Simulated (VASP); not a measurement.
# Li (Im-3m) in VASP: notebook

Aim: see how the results for Li move with the level of theory and the settings. Levels: r2SCAN, PBE. Tasks: electric field gradients.

Everything below comes from runs of VASP 6.6.1. Logs are shortened: lines on timing, memory, paths and dates and some standing lists are left out, and cuts for length are marked.

### 1 The cell of the first run

It takes space group Im-3m (No. 229, cubic). The conventional cell has a = 3.453 Å, b = 3.453 Å, c = 3.453 Å, α = 90.00°, β = 90.00°, γ = 90.00°. Within 3.9 Å of Li (site symmetry m-3m) lie 14 Li at 2.99 to 3.45 Å.

### 2 Electric field gradients, r2SCAN (20.58 Å³/atom)

File POSCAR:

```
Li
1.0
   -1.7263484520      1.7263484520      1.7263484520
    1.7263484520     -1.7263484520      1.7263484520
    1.7263484520      1.7263484520     -1.7263484520
Li
1
Direct
    0.0000000000      0.0000000000      0.0000000000
```

File INCAR.step1:

```
SYSTEM = Li
PREC = Accurate ; ENCUT = 520
ISMEAR = -1 ; SIGMA = 0.05
LREAL = .FALSE. ; LASPH = .TRUE.
NELM = 100 ; NBANDS = 8
GGA = PE ; ALGO = Normal
EDIFF = 1E-4 ; LWAVE = .TRUE.
LCHARG = .FALSE.
```

File INCAR.step2:

```
SYSTEM = Li
PREC = Accurate ; ENCUT = 520
EDIFF = 1E-8 ; ISMEAR = -1
SIGMA = 0.05 ; LREAL = .FALSE.
LASPH = .TRUE. ; NELM = 100
ALGO = Normal ; ISIF = 2
LWAVE = .FALSE. ; LCHARG = .FALSE.
METAGGA = R2SCAN ; LMIXTAU = .TRUE.
LEFG = .TRUE. ; NBANDS = 8
ISTART = 1
```

File KPOINTS:

```
Automatic mesh
0
G
  13 13 13
  0 0 0
```

Potentials or basis: VASP PAW PBE potentials, release 64 (Li_sv).

The run is started by

```bash
cat potpaw_PBE.64/Li_sv/POTCAR > POTCAR
cp INCAR.step1 INCAR
mpirun -np 1 vasp_std > vasp.out
cp INCAR.step2 INCAR
mpirun -np 1 vasp_std > vasp.out
```

OUTCAR:

```text
SYSTEM = Li
   PREC = Accurate
   ENCUT = 520
   EDIFF = 1E-8
   ISMEAR = -1
   LREAL = .FALSE.
   LASPH = .TRUE.
   NELM = 100
   ISIF = 2
   METAGGA = R2SCAN
   ISTART = 1

 ion  position               nearest neighbor table
   1  0.000  0.000  0.000-

  LATTYP: Found a body centered cubic cell.
 ALAT       =     3.4526969040

  Lattice vectors:

 A1 = (  -1.7263484520,   1.7263484520,   1.7263484520)
 A2 = (   1.7263484520,  -1.7263484520,   1.7263484520)
 A3 = (   1.7263484520,   1.7263484520,  -1.7263484520)

Analysis of symmetry for initial positions (statically):
=====================================================================
 Subroutine PRICEL returns:
 Original cell was already a primitive cell.

 Routine SETGRP: Setting up the symmetry group for a
 body centered cubic supercell.

 Subroutine GETGRP returns: Found 48 space group operations
 (whereof 48 operations were pure point group operations)
 out of a pool of 48 trial point group operations.

The static configuration has the point symmetry O_h .

Analysis of symmetry for dynamics (positions and initial velocities):
=====================================================================
 Subroutine PRICEL returns:
 Original cell was already a primitive cell.

 Routine SETGRP: Setting up the symmetry group for a
 body centered cubic supercell.

 Subroutine GETGRP returns: Found 48 space group operations
 (whereof 48 operations were pure point group operations)
 out of a pool of 48 trial point group operations.

The dynamic configuration has the point symmetry O_h .

 Subroutine INISYM returns: Found 48 space group operations
 (whereof 48 operations are pure point group operations),
 and found     1 'primitive' translations

----------------------------------------------------------------------------------------

                                     Primitive cell

  volume of cell :      20.5800

  direct lattice vectors                    reciprocal lattice vectors
    -1.726348452  1.726348452  1.726348452     0.000000000  0.289628666  0.289628666
     1.726348452 -1.726348452  1.726348452     0.289628666  0.000000000  0.289628666
     1.726348452  1.726348452 -1.726348452     0.289628666  0.289628666  0.000000000

  length of vectors
     2.990123230  2.990123230  2.990123230     0.409596788  0.409596788  0.409596788

  position of ions in fractional coordinates (direct lattice)
     0.000000000  0.000000000  0.000000000

  ion indices of the primitive-cell ions
   primitive index   ion index
                 1           1

----------------------------------------------------------------------------------------

 KPOINTS: Automatic mesh

Automatic generation of k-mesh.
 Grid dimensions read from file:
 generate k-points for:   13   13   13

 Generating k-lattice:

  Cartesian coordinates                     Fractional coordinates (reciprocal lattice)
     0.000000000  0.022279128  0.022279128     0.076923077  0.000000000  0.000000000
     0.022279128  0.000000000  0.022279128     0.000000000  0.076923077  0.000000000
     0.022279128  0.022279128  0.000000000     0.000000000  0.000000000  0.076923077

  Length of vectors
     0.031507445  0.031507445  0.031507445

  Shift w.r.t. Gamma in fractional coordinates (k-lattice)
     0.000000000  0.000000000  0.000000000

 Subroutine IBZKPT returns following result:
 ===========================================

 Found     84 irreducible k-points:

 Following reciprocal coordinates:
            Coordinates               Weight
  0.000000  0.000000  0.000000      1.000000
  0.076923  0.000000  0.000000     12.000000
  0.153846  0.000000  0.000000     12.000000
  0.230769  0.000000  0.000000     12.000000
  0.307692  0.000000  0.000000     12.000000
  0.384615  0.000000  0.000000     12.000000
[... 16 lines left out ...]
  0.153846  0.076923  0.076923     24.000000
  0.230769  0.076923  0.076923     24.000000
 [... further k-points ...]
   k-points           NKPTS =     84   k-points in BZ     NKDIM =     84   number of bands    NBANDS=      8
   number of dos      NEDOS =    301   number of ions     NIONS =      1
   total plane-waves  NPLWV =  13824
   dimension x,y,z NGX =    24 NGY =   24 NGZ =   24
   dimension x,y,z NGXF=    48 NGYF=   48 NGZF=   48
   ions per type =               1
   NGX,Y,Z   is equivalent  to a cutoff of  13.34, 13.34, 13.34 a.u.
   NGXF,Y,Z  is equivalent  to a cutoff of  26.69, 26.69, 26.69 a.u.
 SYSTEM =  Li
   PREC   = accura    normal or accurate (medium, high low for compatibility)
   ISTART =      1    job   : 0-new  1-cont  2-samecut
   ICHARG =      0    charge: 1-file 2-atom 10-const
   ISPIN  =      1    spin polarized calculation?
   LNONCOLLINEAR =      F non collinear calculations
   LSORBIT =      F    spin-orbit coupling
   LASPH  =      T    aspherical Exc in radial PAW
   ENCUT  =  520.0 eV  38.22 Ry    6.18 a.u.   5.56  5.56  5.56*2*pi/ulx,y,z
   NELM   =    100;   NELMIN=  2; NELMDL=  0     # of ELM steps
   EDIFF  = 0.1E-07   stopping-criterion for ELM
   LREAL  =      F    real-space projection
   EDIFFG = 0.1E-06   stopping-criterion for IOM
   NSW    =      0    number of steps for IOM
   IBRION =     -1    ionic relax: 0-MD 1-quasi-New 2-CG
   NFREE  =      0    steps in history (QN), initial steepest desc. (CG)
   ISIF   =      2    stress and relaxation
   ISYM   =      2    0-nonsym 1-usesym 2-fastsym
   POTIM  = 0.5000    time-step for ionic-motion
   TEBEG  =    0.0;   TEEND  =   0.0 temperature during run
   PSTRESS=    0.0 pullay stress
   NELECT =       3.0000    total number of electrons
   NUPDOWN=      -1.0000    fix difference up-down
   EMIN   =  10.00;   EMAX   =-10.00  energy-range for DOS
   EFERMI =   0.00;   METHOD = LEGACY
   ISMEAR =    -1;   SIGMA  =   0.05  broadening in eV -4-tet -1-fermi 0-gaus
   EFERMI_NEDOS =   21; number of points for ismear=-14 and -15
   IALGO  =     38    algorithm
   IMIX   =      4    mixing-type and parameters
     AMIX     =   0.40;   BMIX     =  1.00
     AMIX_MAG =   1.60;   BMIX_MAG =  1.00
  volume/ion in A,a.u.               =      20.58       138.88
  Fermi-wavevector in a.u.,A,eV,Ry     =   0.861589  1.628167 10.100088  0.742336
  Thomas-Fermi vector in A             =   1.979265
   LORBIT       =      0    0 simple, 1 ext, 2 COOP (PROOUT), +10 PAW based schemes
   METAGGA = R2SCAN    functional components
   LHFCALC =     F    Hartree Fock is set to
   AEXX    =    0.0000 exact exchange contribution
   IVDW    =     0    specifies the selected vdW correction
   LEPSILON=     F    determine dielectric tensor
   LRPA    =     F    only Hartree local field effects (RPA)
 non-spin polarized calculation
  energy-cutoff  :      520.00
  volume of cell :       20.58
 maximum number of plane-waves:       572
   NGX = 11   NGY = 11   NGZ = 11

 number of electron       2.9999996 magnetization

 Free energy of the ion-electron system (eV)
  ---------------------------------------------------
  ext. energy  EPLUGINS =         0.00000000
  ---------------------------------------------------
  free energy    TOTEN  =        -2.38322288 eV

  energy without entropy =       -2.37982564  energy(sigma->0) =       -2.38152426

 E-fermi :   0.6526     XC(G=0):  -7.4082

 val. band max:        0.6179565918   @ k =  -0.3846   0.4615   0.0769
 cond. band min:       0.6782635011   @ k =   0.4615   0.0000   0.0000
 fundamental gap:      0.0603069093
 Fermi energy:         0.6525904523

 k-point     1 :       0.0000    0.0000    0.0000
  band No.  band energies     occupation
      1     -47.4968      2.00000
      2      -3.2635      2.00000
      3      16.7273      0.00000
      4      16.7283      0.00000
      5      16.7283      0.00000
      6      20.9431      0.00000
      7      20.9431      0.00000
      8      20.9433      0.00000

 k-point     2 :       0.0769    0.0000    0.0000
  band No.  band energies     occupation
      1     -47.4957      2.00000
      2      -3.1421      2.00000
      3      15.7522      0.00000
      4      16.0546      0.00000
      5      16.4823      0.00000
      6      19.6256      0.00000
      7      19.6672      0.00000
      8      21.2621      0.00000
[... 221 lines left out ...]
 k-point    23 :       0.1538    0.0769    0.0769
  band No.  band energies     occupation
      1     -47.4869      2.00000
      2      -1.9277      2.00000
      3      10.6719      0.00000
      4      12.2215      0.00000
      5      12.7625      0.00000
      6      19.4557      0.00000
      7      19.7129      0.00000
      8      22.4583      0.00000

 k-point    24 :       0.2308    0.0769    0.0769
  band No.  band energies     occupation
      1     -47.4828      2.00000
      2      -1.0839      2.00000
      3       8.1491      0.00000
      4      11.3364      0.00000
      5      12.0641      0.00000
      6      19.1479      0.00000
      7      19.8878      0.00000
      8      22.9373      0.00000

 [... further k-points ...]

------------------------ aborting loop because EDIFF is reached ----------------------------------------

  FORCE on cell =-STRESS in cart. coord.  units (eV):
  Direction    XX          YY          ZZ          XY          YZ          ZX
  --------------------------------------------------------------------------------------
  -------------------------------------------------------------------------------------
  Total       -0.0035981     -0.0035981     -0.0035981      0.0000000      0.0000000     -0.0000000
  in kB       -0.2801163     -0.2801163     -0.2801163      0.0000000      0.0000000     -0.0000000
  external PRESSURE =      -0.2801163 kB  Pullay stress =       0.0000000 kB

 VOLUME and BASIS-vectors are now :
 -----------------------------------------------------------------------------
  energy-cutoff  :      520.00
  volume of cell :       20.58
      direct lattice vectors                 reciprocal lattice vectors
    -1.726348452  1.726348452  1.726348452     0.000000000  0.289628666  0.289628666
     1.726348452 -1.726348452  1.726348452     0.289628666  0.000000000  0.289628666
     1.726348452  1.726348452 -1.726348452     0.289628666  0.289628666  0.000000000

 POSITION                                       TOTAL-FORCE (eV/Angst)
 -----------------------------------------------------------------------------------
      0.00000      0.00000      0.00000         0.000000      0.000000      0.000000
 -----------------------------------------------------------------------------------
    total drift:                               -0.000000      0.000000      0.000000

  FREE ENERGIE OF THE ION-ELECTRON SYSTEM (eV)
  ---------------------------------------------------
  free  energy   TOTEN  =        -2.3832228822 eV

  energy  without entropy=       -2.3798256415  energy(sigma->0) =       -2.38152426

 Electric field gradients (V/A^2)
---------------------------------------------------------------------
 ion       V_xx      V_yy      V_zz      V_xy      V_xz      V_yz
---------------------------------------------------------------------
   1      -0.000     0.000     0.000     0.006     0.006     0.006
---------------------------------------------------------------------

 Electric field gradients after diagonalization (V/A^2)
 (convention: |V_zz| > |V_xx| > |V_yy|)
----------------------------------------------------------------------
 ion       V_xx      V_yy      V_zz     asymmetry (V_yy - V_xx)/ V_zz
----------------------------------------------------------------------
   1      -0.006    -0.006     0.011       0.000
----------------------------------------------------------------------

           NMR quadrupolar parameters

 Cq : quadrupolar parameter    Cq=e*Q*V_zz/h
 eta: asymmetry parameters     (V_yy - V_xx)/ V_zz
 Q  : nuclear electric quadrupole moment in mb (millibarn)
----------------------------------------------------------------------
 ion       Cq(MHz)       eta       Q (mb)
----------------------------------------------------------------------
   1       0.000       0.000       1.000
----------------------------------------------------------------------
```

It took 53 s on 1 thread of AMD EPYC 9R45 (Zen 5), shared host; peak memory 0.1 GiB.

Results:

```yaml
Free_energy: -2.3832 eV
Band_gap_on_the_k_mesh: zero (an odd number of electrons rules out a gap without spin polarisation)
Largest_electric_field_gradient_by_atom: zero within the noise of the run
```

Levels at points of the mesh, in eV from the Fermi level:
```csv
k point,band 1,band 2,band 3,band 4,band 5
"(0.00, 0.00, 0.00)",-48.15,-3.92,16.07,16.08,16.08
```

Caveat: the cutoff is under 1.25 times the usual one of these potentials, so pressure, stress and relaxed cells hold a basis-set (Pulay) error; the PAW data sets were made with another functional, which shifts forces and pressure a little.

### 3 Electric field gradients, PBE (20.58 Å³/atom)

File INCAR:

```
SYSTEM = Li
ALGO     = Normal         ! electronic algorithm
EDIFF    = 1E-8           ! SCF threshold, eV
ENCUT    = 520            ! plane-wave cutoff, eV
GGA      = PE             ! functional
ISIF     = 2              ! what is computed and relaxed
ISMEAR   = -1             ! smearing method
LASPH    = .True.         ! aspherical terms in the spheres
LCHARG   = .False.        ! write CHGCAR
LEFG     = .True.       
LREAL    = .False.        ! projectors in reciprocal space
LWAVE    = .False.        ! write WAVECAR
NBANDS   = 8              ! bands
NELM     = 60             ! most SCF steps
PREC     = Accurate       ! precision mode
SIGMA    = 0.05           ! smearing width, eV
```

File KPOINTS:

```
k-points
0
Gamma
  13 13 13
  0 0 0
```

POSCAR is that of step 2.

Potentials or basis: VASP PAW PBE potentials, release 64 (Li_sv).

The run is started by

```bash
cat potpaw_PBE.64/Li_sv/POTCAR > POTCAR
mpirun -np 1 vasp_std > vasp.out
```

OUTCAR:

```text
SYSTEM = Li
   EDIFF = 1E-8
   ENCUT = 520
   GGA = PE
   ISIF = 2
   ISMEAR = -1
   LASPH = .True.
   LREAL = .False.
   NELM = 60
   PREC = Accurate

 ion  position               nearest neighbor table
   1  0.000  0.000  0.000-

  LATTYP: Found a body centered cubic cell.
 ALAT       =     3.4526969040

  Lattice vectors:

 A1 = (  -1.7263484520,   1.7263484520,   1.7263484520)
 A2 = (   1.7263484520,  -1.7263484520,   1.7263484520)
 A3 = (   1.7263484520,   1.7263484520,  -1.7263484520)

[... 467 lines left out ...]
    total drift:                               -0.000000      0.000000     -0.000000

  FREE ENERGIE OF THE ION-ELECTRON SYSTEM (eV)
  ---------------------------------------------------
  free  energy   TOTEN  =        -1.9072423679 eV

  energy  without entropy=       -1.9035485209  energy(sigma->0) =       -1.90539544

 Electric field gradients (V/A^2)
---------------------------------------------------------------------
 ion       V_xx      V_yy      V_zz      V_xy      V_xz      V_yz
---------------------------------------------------------------------
   1      -0.000    -0.000     0.000     0.006     0.006     0.006
---------------------------------------------------------------------

 Electric field gradients after diagonalization (V/A^2)
 (convention: |V_zz| > |V_xx| > |V_yy|)
----------------------------------------------------------------------
 ion       V_xx      V_yy      V_zz     asymmetry (V_yy - V_xx)/ V_zz
----------------------------------------------------------------------
   1      -0.006    -0.006     0.011       0.000
----------------------------------------------------------------------

           NMR quadrupolar parameters

 Cq : quadrupolar parameter    Cq=e*Q*V_zz/h
 eta: asymmetry parameters     (V_yy - V_xx)/ V_zz
 Q  : nuclear electric quadrupole moment in mb (millibarn)
----------------------------------------------------------------------
 ion       Cq(MHz)       eta       Q (mb)
----------------------------------------------------------------------
   1       0.000       0.000       1.000
----------------------------------------------------------------------
```

OSZICAR:

```text
N       E                     dE             d eps       ncg     rms          rms(c)
DAV:   1    -0.182159181747E+00   -0.18216E+00   -0.68101E+02  1352   0.258E+02
DAV:   2    -0.188137223935E+01   -0.16992E+01   -0.16409E+01  1904   0.337E+01
DAV:   3    -0.190847646947E+01   -0.27104E-01   -0.27103E-01  1544   0.316E+00
DAV:   4    -0.190890613677E+01   -0.42967E-03   -0.42967E-03  2000   0.325E-01
DAV:   5    -0.190890809081E+01   -0.19540E-05   -0.19540E-05  1632   0.165E-02    0.223E-01
DAV:   6    -0.190778102743E+01    0.11271E-02   -0.29406E-04  2144   0.663E-02    0.126E-01
DAV:   7    -0.190724691281E+01    0.53411E-03   -0.68810E-04  2088   0.103E-01    0.277E-02
DAV:   8    -0.190724599865E+01    0.91415E-06   -0.67889E-06  1488   0.189E-02    0.116E-03
DAV:   9    -0.190724344991E+01    0.25487E-05   -0.33689E-07  2032   0.526E-03    0.351E-04
DAV:  10    -0.190724241955E+01    0.10304E-05   -0.24297E-08  1504   0.102E-03    0.171E-04
DAV:  11    -0.190724239143E+01    0.28126E-07   -0.10850E-09   776   0.307E-04    0.368E-05
DAV:  12    -0.190724237306E+01    0.18365E-07   -0.26470E-10   760   0.158E-04    0.931E-06
DAV:  13    -0.190724236794E+01    0.51228E-08   -0.97719E-11   768   0.775E-05
   1 F= -.19072424E+01 E0= -.19053954E+01  d E =-.369385E-02
```

stdout:

```text
POSCAR found type information on POSCAR Li
 POSCAR found :  1 types and       1 ions
 scaLAPACK will be used
 LDA part: xc-table for (Slater+PW92), standard interpolation
 POSCAR, INCAR and KPOINTS ok, starting setup
 FFT: planning ... GRIDC
 FFT: planning ... GRID_SOFT
 FFT: planning ... GRID
 WAVECAR not read
 entering main loop
ion   1
```

Wall time 14 s (1 thread of Intel Xeon 8259CL, shared host); peak memory 0.13 GiB.

Results:

```
Free energy                             : -1.9072 eV
Band gap on the k mesh                  : zero (an odd number of electrons rules out a gap without spin polarisation)
Largest electric field gradient by atom : zero within the noise of the run
```

Levels at points of the mesh, in eV from the Fermi level:
| k point | band 1 | band 2 | band 3 | band 4 |
| --- | --- | --- | --- | --- |
| (0.00, 0.00, 0.00) | -46.61 | -3.59 | 14.39 | 14.39 |

Caveat: the cutoff is under 1.25 times the usual one of these potentials, so pressure, stress and relaxed cells hold a basis-set (Pulay) error.

(Continued in part 2 of 3.)
